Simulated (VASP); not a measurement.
# A VASP study of CuTe (r2SCAN): structure first, properties next, part 6 of 6

Wanted: the relaxed cell of CuTe and its properties. The start is a cell from a database of measured crystal structures.

VASP 6.6.1; r2SCAN, no spin polarisation; plane waves and PAW (Cu, Te).

Still holding for the runs below: This run has no spin polarisation, although Cu can carry a moment. The k-mesh is coarse for a metal.

So far. Step 14 (Volume scan with r2SCAN (run 7)): The pressure falls from -2.37 to -3.33 GPa. The parabola predicted -3.35 GPa, -0.02 GPa off. Step 16 (Fit for r2SCAN): The fitted volume lies +0.31 % from the relaxed one. At a finite cutoff and mesh the minimum of the energy and the zero of the stress don't quite coincide, and the relaxation stops at a threshold. The relaxed cell has a, b, c = 3.355, 3.993, 7.198 Å (conventional setting).

### 17. Electric field gradients (r2SCAN)

This step: r2SCAN, no spin polarisation; plane waves and PAW (Cu, Te) (VASP 6.6.1).

Field gradients probe how far the charge around each nucleus departs from cubic symmetry; LASPH keeps the non-spherical terms inside the spheres.

The input, INCAR:

```
SYSTEM = CuTe
PREC = Accurate
ENCUT = 400
EDIFF = 1E-07
NELM = 100
ISMEAR = 0
SIGMA = 0.05
LREAL = .FALSE.
ALGO = Normal
METAGGA = R2SCAN
LASPH = .TRUE.
NBANDS = 23
LORBIT = 11
LWAVE = .FALSE.
LCHARG = .FALSE.
KPAR = 4
LEFG = .TRUE.
```

The input, POSCAR:

```
CuTe
1.0
    3.3546047755      0.0000000000      0.0000000000
    0.0000000000      3.9925687680      0.0000000000
    0.0000000000      0.0000000000      7.1981186555
Cu Te
2 2
Direct
    0.0000000000      0.5000000000      0.4721358908
    0.5000000000      0.0000000000      0.5278641092
    0.0000000000      0.0000000000      0.2423072613
    0.5000000000      0.5000000000      0.7576927387
```

The input, KPOINTS:

```
Automatic mesh
0
Gamma
6 5 3
0 0 0
```

PAW data sets: Cu and Te (PBE family, release 64).

Command:

```
$ mpirun -np 4 vasp_std
```

The log of the run:

```text
[... set-up lines as in an earlier step ...]
 entering main loop
       N       E                     dE             d eps       ncg     rms          rms(c)
[... 13 cycles as in an earlier step ...]
DAV:  14    -0.727878697742E+02   -0.33938E-05   -0.74673E-06  1479   0.259E-02    0.402E-02
DAV:  15    -0.727878498540E+02    0.19920E-04   -0.65078E-05  1506   0.253E-01    0.127E-02
DAV:  16    -0.727878500246E+02   -0.17060E-06   -0.12296E-05  1303   0.226E-02    0.949E-03
DAV:  17    -0.727878497117E+02    0.31289E-06   -0.24804E-07  1093   0.448E-03    0.976E-03
DAV:  18    -0.727878497376E+02   -0.25845E-07   -0.25393E-08   741   0.176E-03
ion   1
     0.0000000     0.0000000     0.0000000    -2.7158379     0.0000000     1.8357149
     0.0000464     0.0000000     0.0000000    -2.7158378     0.0000000     1.8357149
     0.0000639     0.0000000     0.0000000    -2.7158378     0.0000000     1.8357148
     0.0000880     0.0000000     0.0000000    -2.7158378     0.0000000     1.8357148
     0.0001211     0.0000000     0.0000000    -2.7158376     0.0000000     1.8357147

     0.0000000     0.0000000     0.0000000    -8.1555780     0.0000000   -21.0680497
     0.0000464     0.0000000     0.0000000    -8.1558862     0.0000000   -21.0671501
     0.0000639     0.0000000     0.0000000    -8.1560708     0.0000000   -21.0666160
     0.0000880     0.0000000     0.0000000    -8.1563770     0.0000000   -21.0657326
     0.0001211     0.0000000     0.0000000    -8.1568824     0.0000000   -21.0642787

ion   2
     0.0000000     0.0000000     0.0000000    -2.7158379     0.0000000     1.8357149
     0.0000464     0.0000000     0.0000000    -2.7158378     0.0000000     1.8357149
     0.0000639     0.0000000     0.0000000    -2.7158378     0.0000000     1.8357148
     0.0000880     0.0000000     0.0000000    -2.7158378     0.0000000     1.8357148
     0.0001211     0.0000000     0.0000000    -2.7158376     0.0000000     1.8357147

     0.0000000     0.0000000     0.0000000    -8.1555780     0.0000000   -21.0680497
     0.0000464     0.0000000     0.0000000    -8.1558862     0.0000000   -21.0671501
     0.0000639     0.0000000     0.0000000    -8.1560708     0.0000000   -21.0666160
     0.0000880     0.0000000     0.0000000    -8.1563770     0.0000000   -21.0657326
     0.0001211     0.0000000     0.0000000    -8.1568824     0.0000000   -21.0642787

ion   3
     0.0000000     0.0000000     0.0000000     1.6903138     0.0000000    -1.8069020
     0.0000585     0.0000000     0.0000000     1.6903138     0.0000000    -1.8069020
     0.0000806     0.0000000     0.0000000     1.6903138     0.0000000    -1.8069020
     0.0001110     0.0000000     0.0000000     1.6903138     0.0000000    -1.8069020
     0.0001528     0.0000000     0.0000000     1.6903138     0.0000000    -1.8069021

     0.0000000     0.0000000     0.0000000   171.0414441     0.0000000  -254.9313909
     0.0000585     0.0000000     0.0000000   171.0034874     0.0000000  -254.8739496
     0.0000806     0.0000000     0.0000000   170.9835027     0.0000000  -254.8436889
     0.0001110     0.0000000     0.0000000   170.9518333     0.0000000  -254.7957245
     0.0001528     0.0000000     0.0000000   170.9018614     0.0000000  -254.7200230

ion   4
     0.0000000     0.0000000     0.0000000     1.6903138     0.0000000    -1.8069020
     0.0000585     0.0000000     0.0000000     1.6903138     0.0000000    -1.8069020
     0.0000806     0.0000000     0.0000000     1.6903138     0.0000000    -1.8069020
     0.0001110     0.0000000     0.0000000     1.6903138     0.0000000    -1.8069020
     0.0001528     0.0000000     0.0000000     1.6903138     0.0000000    -1.8069021

     0.0000000     0.0000000     0.0000000   171.0414441     0.0000000  -254.9313909
     0.0000585     0.0000000     0.0000000   171.0034874     0.0000000  -254.8739496
     0.0000806     0.0000000     0.0000000   170.9835027     0.0000000  -254.8436889
     0.0001110     0.0000000     0.0000000   170.9518333     0.0000000  -254.7957245
     0.0001528     0.0000000     0.0000000   170.9018614     0.0000000  -254.7200230

   1 F= -.72787850E+02 E0= -.72786855E+02  d E =-.198921E-02
```

Wall time 34 s (4 MPI ranks of Intel Xeon Platinum 8124M at 3.00GHz (Skylake/Cascade Lake), shared host); peak memory 0.77 GiB; 2.2 min of CPU time.

From OUTCAR (step 17):

```text
   NELECT =      34.0000    total number of electrons

 E-fermi :   5.4486

 k-point     1 :       0.0000    0.0000    0.0000
  band No.  band energies     occupation
    ...
     11       2.7849      2.00000
     12       3.1964      2.00000
     13       3.5540      2.00000
     14       3.6721      2.00000
     15       4.6120      2.00000
     16       6.0529      0.00000
     17       6.2326      0.00000
     18       7.8982      0.00000
     19       8.2076      0.00000
     20       8.8872      0.00000
    ...

  Total        0.0367425      0.0403601      0.0562802      0.0000000      0.0000000      0.0000000
  in kB        0.6106141      0.6707333      0.9353059      0.0000000      0.0000000      0.0000000
  external PRESSURE =       0.7388844 kB  Pullay stress =       0.0000000 kB

 POSITION                                       TOTAL-FORCE (eV/Angst)
 -----------------------------------------------------------------------------------
      0.00000      1.99628      3.39849         0.000000      0.000000     -0.004769
      1.67730      0.00000      3.79963         0.000000      0.000000      0.004769
      0.00000      0.00000      1.74416         0.000000      0.000000      0.000035
      1.67730      1.99628      5.45396         0.000000      0.000000     -0.000035
 -----------------------------------------------------------------------------------
    total drift:                                0.000000      0.000000      0.000000

  FREE ENERGIE OF THE ION-ELECTRON SYSTEM (eV)
  ---------------------------------------------------
  free  energy   TOTEN  =       -72.7878497376 eV

  energy  without entropy=      -72.7858605323  energy(sigma->0) =      -72.78685513

 Electric field gradients after diagonalization (V/A^2)
 (convention: |V_zz| > |V_xx| > |V_yy|)
----------------------------------------------------------------------
 ion       V_xx      V_yy      V_zz     asymmetry (V_yy - V_xx)/ V_zz
----------------------------------------------------------------------
   1      17.022    10.548   -27.570       0.235
   2      17.022    10.548   -27.570       0.235
   3    -214.577  -170.564   385.141       0.114
   4    -214.577  -170.564   385.141       0.114
----------------------------------------------------------------------

[... 10 parts as in an earlier step ...]

[... 7 further parts left out ...]
```

This step gave:

* SCF cycles: 18
* free energy (TOTEN): -72.7878 eV
* energy at zero smearing: -72.7869 eV
* Fermi energy: 5.449 eV
* pressure: 0.07389 GPa

Electric field gradients, by row:

```csv
atom,Vxx (V/Å²),Vyy (V/Å²),Vzz (V/Å²),asymmetry
Cu1,17.02,10.55,-27.57,0.235
Cu2,17.02,10.55,-27.57,0.235
Te3,-214.6,-170.6,385.1,0.114
Te4,-214.6,-170.6,385.1,0.114
```

The largest gradient, 385.14 V/Å², sits on Te3 and like sites; the stable nuclei of Te have no quadrupole moment in their ground state, so NMR and NQR don't see it.

### 18. Relaxing the atoms (r2SCAN), changed input

This run is made with a changed input; what comes of it follows.

The input, INCAR:

```
SYSTEM = CuTe
PREC = Accurate
ENCUT = 400
EDIFF = 1E-06
NELM = 63
ISMEAR = 0
SIGMA = 3
LREAL = .FALSE.
ALGO = Normal
METAGGA = R2SCAN
LASPH = .TRUE.
NBANDS = 23
LORBIT = 11
LWAVE = .FALSE.
LCHARG = .FALSE.
KPAR = 4
IBRION = 2
NSW = 30
ISIF = 2
EDIFFG = -0.01
```

POSCAR is that of step 17.

KPOINTS is that of step 17.

Command:

```
$ mpirun -np 4 vasp_std
```

The log of the run:

```text
[... set-up lines as in an earlier step ...]
 entering main loop
       N       E                     dE             d eps       ncg     rms          rms(c)
DAV:   1     0.153667531170E+03    0.15367E+03   -0.12526E+04  1104   0.139E+03
DAV:   2    -0.679012602959E+02   -0.22157E+03   -0.21376E+03  1104   0.301E+02
DAV:   3    -0.845912609329E+02   -0.16690E+02   -0.15795E+02  1435   0.106E+02
DAV:   4    -0.851883282220E+02   -0.59707E+00   -0.59494E+00  1388   0.183E+01
DAV:   5    -0.852128104729E+02   -0.24482E-01   -0.24460E-01  1708   0.370E+00    0.206E+01
DAV:   6    -0.842164694544E+02    0.99634E+00   -0.77194E+01  1315   0.255E+02    0.172E+01
DAV:   7    -0.767442113201E+02    0.74723E+01   -0.19634E+01  1323   0.110E+02    0.653E+00
DAV:   8    -0.772609740602E+02   -0.51676E+00   -0.74283E+00  1673   0.714E+01    0.703E+00
DAV:   9    -0.765775725432E+02    0.68340E+00   -0.26687E+00  1544   0.462E+01    0.161E+00
DAV:  10    -0.766317130092E+02   -0.54140E-01   -0.26597E-01  1691   0.126E+01    0.140E+00
DAV:  11    -0.766076360262E+02    0.24077E-01   -0.67369E-02  1586   0.740E+00    0.758E-01
DAV:  12    -0.766092148592E+02   -0.15788E-02   -0.93506E-03  1600   0.857E-01    0.232E-01
DAV:  13    -0.766081424855E+02    0.10724E-02   -0.32154E-03  1505   0.165E+00    0.627E-02
DAV:  14    -0.766082346081E+02   -0.92123E-04   -0.47912E-04  1761   0.369E-01    0.500E-02
DAV:  15    -0.766082200197E+02    0.14588E-04   -0.55665E-05  1753   0.161E-01    0.186E-02
DAV:  16    -0.766082185270E+02    0.14927E-05   -0.10581E-05  1710   0.543E-02    0.650E-03
DAV:  17    -0.766082184303E+02    0.96708E-07   -0.12364E-06   755   0.196E-02
   1 F= -.76608218E+02 E0= -.72394268E+02  d E =-.766082E+02
 curvature:   0.00 expect dE= 0.000E+00 dE for cont linesearch  0.000E+00
 trial: gam= 0.00000 g(F)=  0.102E+00 g(S)=  0.000E+00 ort = 0.000E+00 (trialstep = 0.100E+01)
 search vector abs. value=  0.102E+00
 bond charge predicted
       N       E                     dE             d eps       ncg     rms          rms(c)
DAV:   1    -0.766765869807E+02   -0.68368E-01   -0.21265E+00  1104   0.759E+00    0.425E-01
DAV:   2    -0.766932926220E+02   -0.16706E-01   -0.98978E-02  1404   0.221E+00    0.175E-01
DAV:   3    -0.766936155190E+02   -0.32290E-03   -0.36234E-03  1667   0.123E+00    0.247E-01
DAV:   4    -0.766935491879E+02    0.66331E-04   -0.66180E-04  1730   0.590E-01    0.211E-01
DAV:   5    -0.766936524721E+02   -0.10328E-03   -0.13228E-04  1676   0.137E-01    0.135E-01
DAV:   6    -0.766936497502E+02    0.27219E-05   -0.83644E-05  1608   0.245E-01    0.429E-02
DAV:   7    -0.766936485180E+02    0.12322E-05   -0.18063E-05  1698   0.471E-02    0.202E-02
DAV:   8    -0.766936481014E+02    0.41656E-06   -0.15707E-06   915   0.993E-03
   2 F= -.76693648E+02 E0= -.72337200E+02  d E =-.854297E-01
[... from here on, the cycles between the ionic steps are left out ...]
   3 F= -.76789054E+02 E0= -.72012086E+02  d E =-.180836E+00
   4 F= -.76789150E+02 E0= -.71999795E+02  d E =-.180932E+00
   5 F= -.76789117E+02 E0= -.71988209E+02  d E =-.180899E+00
   6 F= -.76789248E+02 E0= -.71988110E+02  d E =-.131123E-03
   7 F= -.76789314E+02 E0= -.71987998E+02  d E =-.196299E-03
   8 F= -.76789424E+02 E0= -.71988027E+02  d E =-.306972E-03
   9 F= -.76789459E+02 E0= -.71988073E+02  d E =-.341840E-03
 curvature:  -1.31 expect dE=-0.120E-03 dE for cont linesearch -0.110E-03
 ZBRENT: increasing intervall
 opt :   8.0664  next Energy=   -76.789745 (dE=-0.628E-03)
 bond charge predicted
       N       E                     dE             d eps       ncg     rms          rms(c)
DAV:   1    -0.767892006399E+02    0.25925E-03   -0.10705E-01  1167   0.204E+00    0.229E-02
DAV:   2    -0.767895139993E+02   -0.31336E-03   -0.12387E-03  1691   0.390E-01    0.232E-02
DAV:   3    -0.767895087546E+02    0.52447E-05   -0.16560E-05  1656   0.731E-02    0.173E-02
DAV:   4    -0.767895055770E+02    0.31776E-05   -0.15777E-06   790   0.294E-02    0.148E-02
DAV:   5    -0.767895040071E+02    0.15699E-05   -0.39048E-05  1705   0.662E-02    0.592E-03
DAV:   6    -0.767895028290E+02    0.11781E-05   -0.10980E-06   594   0.164E-02    0.317E-03
DAV:   7    -0.767895028971E+02   -0.68097E-07   -0.10473E-06   566   0.116E-02
  10 F= -.76789503E+02 E0= -.71987971E+02  d E =-.385580E-03
 curvature:  -3.41 expect dE=-0.288E-04 dE for cont linesearch -0.906E-05
 trial: gam=-0.15655 g(F)=  0.845E-05 g(S)=  0.000E+00 ort = 0.158E-04 (trialstep = 0.290E+01)
 search vector abs. value=  0.581E-05
 reached required accuracy - stopping structural energy minimisation
```

The job ended after 2.6 min (4 MPI ranks; peak memory 0.85 GiB; 10 min of CPU time).

Parts of OUTCAR (step 18):

```text
   NELECT =      34.0000    total number of electrons

 E-fermi :   6.1184

 k-point     1 :       0.0000    0.0000    0.0000
  band No.  band energies     occupation
    ...
     14       3.6991      1.74590
     15       4.3438      1.59716
     16       5.8380      1.10514
     17       6.6160      0.81453
     18       7.3642      0.55700
     19       8.0076      0.37315
     20       8.9816      0.17710
     21       9.6699      0.09409
     22      11.0754      0.01945
     23      12.3277      0.00342

  Total        3.2999838      0.8828810      0.4475546      0.0000000      0.0000000      0.0000000
  in kB       54.8415376     14.6723597      7.4377883      0.0000000      0.0000000      0.0000000
  external PRESSURE =      25.6505618 kB  Pullay stress =       0.0000000 kB

 POSITION                                       TOTAL-FORCE (eV/Angst)
 -----------------------------------------------------------------------------------
      0.00000      1.99628      3.37855         0.000000      0.000000     -0.005215
      1.67730      0.00000      3.81957         0.000000      0.000000      0.005215
      0.00000      0.00000      1.54332         0.000000      0.000000      0.007770
      1.67730      1.99628      5.65479         0.000000      0.000000     -0.007770
 -----------------------------------------------------------------------------------
    total drift:                                0.000000      0.000000      0.000000

  FREE ENERGIE OF THE ION-ELECTRON SYSTEM (eV)
  ---------------------------------------------------
  free  energy   TOTEN  =       -76.7895028971 eV

  energy  without entropy=      -67.1864381880  energy(sigma->0) =      -71.98797054

[... 10 parts as in an earlier step ...]

[... 8 further parts left out ...]
```

The run converged, but on settings that are not sound, so its numbers are not to be trusted.

The fault in the input: smearing far too wide (ISMEAR = 0 and SIGMA = 3.0). Lower SIGMA until the entropy term is about 1 meV an atom.

### 19. Results

| Quantity | Value |
| --- | --- |
| relaxed volume | 24.10 Å³/atom |
| relaxed conventional cell a, b, c | 3.355, 3.993, 7.198 Å |
| space group after relaxing, within 0.02 Å | Pmmn (No. 59) |
| band gap | none, a metal |
| DOS at the Fermi level | 1.58 states/eV/cell |
| highest zone-centre mode | 207 cm⁻¹ |
| bulk modulus from the fit | 66.7 GPa |
| volume from the fit | 24.2 Å³/atom |
| largest field gradient Vzz | 385.14 V/Å² on Te3 |

In words: With r2SCAN, CuTe relaxes to 24.10 Å³/atom in space group Pmmn (held by the symmetry of the run), comes out as a metal and has a bulk modulus of 66.7 GPa at fixed shape and positions, an upper bound. Against the listed cell the volume lies +7.4 % (a +6.3 %, b -2.4 %, c +3.5 %). Band structure (r2SCAN): Of the bands kept, 3 cross the Fermi level on this path. Vibrations at Γ (r2SCAN): The highest mode in this list at Γ, 206.9 cm⁻¹, is mostly motion of Cu (90 % of the kinetic energy). Spin-orbit coupling is left out, and with elements this heavy it would split and shift bands near the Fermi level. The k-sampling is coarse for a metal, so the Fermi level, pressures and the shape of the cell carry errors. Magnetism was not tested. Modes at Γ alone can't show that the crystal is stable at other wave vectors. No search among competing phases was made, and a listed structure need not be the one stable at ambient conditions. All values are for a static lattice at zero temperature.

[Lines on the potential files, build, host, timing and source positions are cut from VASP's logs without a mark.]

[Logs are printed without paths, hosts, clocks, repeated set-up lines and the standing remarks that a program may print on its own settings, such as how far it seeks lower states.]

[Hosts, paths, dates, database ids (printed as entryN), source tags and the programs' standing remarks are cut or masked in the printed files.]

[A measured line is paired with the nearest computed mode of its activity, which favours agreement.]

[In band tables of VASP the shares of atoms and orbitals are scaled to a sum of 1 inside the atoms' spheres.]
